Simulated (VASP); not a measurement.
# Tl4Zn in VASP: single point with PBEsol

Aim: the single point of Tl4Zn with PBEsol.

All numbers are computed with VASP 6.6.1; they aren't measurements. Logs are shortened: lines on timing, memory, paths and dates and some standing lists are left out, and cuts for length are marked.

**1. The cell of the first run**

The cell holds a slab with vacuum, 5 atoms: a = 3.851 Å, b = 3.851 Å, c = 24.776 Å, α = 90.00°, β = 90.00°, γ = 90.00°.

**2. Single point, PBEsol**

INCAR reads:

```
SYSTEM = Tl4Zn
ALGO = Normal
DIPOL = 0.5 0.5 0.502
EDIFF = 1E-6
ENCUT = 520
GGA = PS
IDIPOL = 3
ISIF = 2
ISMEAR = 0
LASPH = .True.
LCHARG = .False.
LDIPOL = .True.
LREAL = .False.
LWAVE = .False.
NBANDS = 40
NELM = 80
PREC = Accurate
SIGMA = 0.1
```

KPOINTS reads:

```
k-points
0
Gamma
  8 8 1
  0 0 0
```

POSCAR reads:

```
Tl4Zn
1.0
    3.8507104494      0.0000000000      0.0000000000
    0.0000000000      3.8507104494      0.0000000000
    0.0000000000      0.0000000000     24.7760656742
Tl Zn
4 1
Direct
    0.5000000000      0.5000000000      0.3430730331
    0.0000000000      0.0000000000      0.4207833222
    0.5000000000      0.5000000000      0.4980799331
    0.0000000000      0.0000000000      0.5703417946
    0.0000000000      0.2500000000      0.6784111537
```

Potentials or basis: VASP PAW PBE potentials, release 64 (Tl_d, Zn).

On the command line:

```
$ cat potpaw_PBE.64/Tl_d/POTCAR potpaw_PBE.64/Zn/POTCAR > POTCAR
$ mpirun -np 1 vasp_std > vasp.out
```

OUTCAR:

```text
SYSTEM = Tl4Zn
   EDIFF = 1E-6
   ENCUT = 520
   GGA = PS
   ISIF = 2
   ISMEAR = 0
   LASPH = .True.
   LREAL = .False.
   NELM = 80
   PREC = Accurate

 ion  position               nearest neighbor table
   1  0.500  0.500  0.343-   2 3.33   2 3.33   2 3.33   2 3.33   3 3.84
   2  0.000  0.000  0.421-   3 3.33   3 3.33   3 3.33   3 3.33   1 3.33   1 3.33   1 3.33   1 3.33
                             4 3.71
   3  0.500  0.500  0.498-   4 3.26   4 3.26   4 3.26   4 3.26   2 3.33   2 3.33   2 3.33   2 3.33
                             1 3.84
   4  0.000  0.000  0.570-   5 2.85   3 3.26   3 3.26   3 3.26   3 3.26   2 3.71
   5  0.000  0.250  0.678-   4 2.85

  LATTYP: Found a simple tetragonal cell.
 ALAT       =     3.8507104494
 C/A-ratio  =     6.4341544242

  Lattice vectors:

 A1 = (   3.8507104494,   0.0000000000,   0.0000000000)
 A2 = (   0.0000000000,   3.8507104494,   0.0000000000)
 A3 = (   0.0000000000,   0.0000000000,  24.7760656742)

Analysis of symmetry for initial positions (statically):
=====================================================================
 Subroutine PRICEL returns:
 Original cell was already a primitive cell.

 Routine SETGRP: Setting up the symmetry group for a
 simple tetragonal supercell.

 Subroutine GETGRP returns: Found  2 space group operations
 (whereof  2 operations were pure point group operations)
 out of a pool of 16 trial point group operations.

The static configuration has the point symmetry C_1h.

Analysis of symmetry for dynamics (positions and initial velocities):
=====================================================================
 Subroutine PRICEL returns:
 Original cell was already a primitive cell.

 Routine SETGRP: Setting up the symmetry group for a
 simple tetragonal supercell.

 Subroutine GETGRP returns: Found  2 space group operations
 (whereof  2 operations were pure point group operations)
 out of a pool of 16 trial point group operations.

The dynamic configuration has the point symmetry C_1h.

 Subroutine INISYM returns: Found  2 space group operations
 (whereof  2 operations are pure point group operations),
 and found     1 'primitive' translations

----------------------------------------------------------------------------------------

                                     Primitive cell

  volume of cell :     367.3788

  direct lattice vectors                    reciprocal lattice vectors
     3.850710449  0.000000000  0.000000000     0.259692338  0.000000000  0.000000000
[... 100 lines left out ...]
   TEBEG  =    0.0;   TEEND  =   0.0 temperature during run
   PSTRESS=    0.0 pullay stress
   NELECT =      64.0000    total number of electrons
   NUPDOWN=      -1.0000    fix difference up-down
   EMIN   =  10.00;   EMAX   =-10.00  energy-range for DOS
   EFERMI =   0.00;   METHOD = LEGACY
   ISMEAR =     0;   SIGMA  =   0.10  broadening in eV -4-tet -1-fermi 0-gaus
   EFERMI_NEDOS =   21; number of points for ismear=-14 and -15
   IALGO  =     38    algorithm
   IMIX   =      4    mixing-type and parameters
     AMIX     =   0.40;   BMIX     =  1.00
     AMIX_MAG =   1.60;   BMIX_MAG =  1.00
  volume/ion in A,a.u.               =      73.48       495.84
  Fermi-wavevector in a.u.,A,eV,Ry     =   0.914317  1.727809 11.374138  0.835976
  Thomas-Fermi vector in A             =   2.038930
   LORBIT       =      0    0 simple, 1 ext, 2 COOP (PROOUT), +10 PAW based schemes
   GGA     = PS    functional components
   LHFCALC =     F    Hartree Fock is set to
   AEXX    =    0.0000 exact exchange contribution
   IVDW    =     0    specifies the selected vdW correction
   LEPSILON=     F    determine dielectric tensor
   LRPA    =     F    only Hartree local field effects (RPA)
 non-spin polarized calculation
 Gauss-broadening in eV      SIGMA  =   0.10
  energy-cutoff  :      520.00
  volume of cell :      367.38
 maximum number of plane-waves:      9956
 NGX is ok and might be reduce to    30
   NGX = 15   NGY = 15   NGZ = 93

 dipolmoment           0.000000      0.000000     -0.001453 electrons x Angstroem

 number of electron      63.9999991 magnetization

 dipolmoment           0.000000      0.000000      0.037143 electrons x Angstroem

 Free energy of the ion-electron system (eV)
  ---------------------------------------------------
  ext. energy  EPLUGINS =         0.00000000
  ---------------------------------------------------
  free energy    TOTEN  =       -10.14977191 eV

  energy without entropy =      -10.13101783  energy(sigma->0) =      -10.14039487

 E-fermi :  -0.3535     XC(G=0):  -4.6015

 val. band max:       -0.3562016412   @ k =   0.3750   0.3750   0.0000
 cond. band min:      -0.3054166874   @ k =   0.3750   0.2500   0.0000
 fundamental gap:      0.0507849538
 Fermi energy:        -0.3535463739

 k-point     1 :       0.0000    0.0000    0.0000
  band No.  band energies     occupation
      1     -12.0745      2.00000
      2     -12.0431      2.00000
      3     -11.9240      2.00000
      4     -11.8772      2.00000
      5     -11.8752      2.00000
      6     -11.8702      2.00000
[... 1021 lines left out ...]
     39       2.5524      0.00000
     40       3.0062      0.00000

 [... further k-points ...]

------------------------ aborting loop because EDIFF is reached ----------------------------------------

 vacuum level on the upper side and lower side of the slab       (xc-potential included)         0.052        -0.376

  FORCE on cell =-STRESS in cart. coord.  units (eV):
  Direction    XX          YY          ZZ          XY          YZ          ZX
  --------------------------------------------------------------------------------------
  -------------------------------------------------------------------------------------
  Total       -1.6304971     -1.5353862     -0.3641933      0.0000000      0.4252075      0.0000000
  in kB       -7.1107685     -6.6959800     -1.5882849      0.0000000      1.8543743      0.0000000
  external PRESSURE =      -5.1316778 kB  Pullay stress =       0.0000000 kB

 VOLUME and BASIS-vectors are now :
 -----------------------------------------------------------------------------
  energy-cutoff  :      520.00
  volume of cell :      367.38
      direct lattice vectors                 reciprocal lattice vectors
     3.850710449  0.000000000  0.000000000     0.259692338  0.000000000  0.000000000
     0.000000000  3.850710449  0.000000000     0.000000000  0.259692338  0.000000000
     0.000000000  0.000000000 24.776065674     0.000000000  0.000000000  0.040361533

 POSITION                                       TOTAL-FORCE (eV/Angst)
 -----------------------------------------------------------------------------------
      1.92536      1.92536      8.50000         0.000000     -0.041245      0.185379
      0.00000      0.00000     10.42536         0.000000      0.034055     -0.186440
      1.92536      1.92536     12.34046         0.000000     -0.019438     -0.023882
      0.00000      0.00000     14.13083         0.000000     -0.079628      0.021844
      0.00000      0.96268     16.80836         0.000000      0.106256      0.003100
 -----------------------------------------------------------------------------------
    total drift:                                0.000000      0.000115     -0.000354

  FREE ENERGIE OF THE ION-ELECTRON SYSTEM (eV)
  ---------------------------------------------------
  free  energy   TOTEN  =       -10.1497719114 eV

  energy  without entropy=      -10.1310178287  energy(sigma->0) =      -10.14039487

 vacuum level on the upper side and lower side of the slab         3.581         3.146
```

It took 5.2 min on 1 thread of Intel Xeon 6975P-C (Granite Rapids), shared host; peak memory 0.61 GiB.

Results:

* Free energy: -10.1498 eV
* Largest force: 0.190 eV/Å
* Band gap on the k mesh: zero (bands 32 and 33 overlap by 1.88 eV)

Forces on the atoms (eV/Å):
```
Tl   0.000 -0.041  0.185
Tl   0.000  0.034 -0.186
Tl   0.000 -0.019 -0.024
Tl   0.000 -0.080  0.022
Zn   0.000  0.106  0.003
```

Caveat: the PAW data sets were made with another functional, which shifts forces and pressure a little; spin-orbit coupling is left out, which moves the levels of the heavy elements.
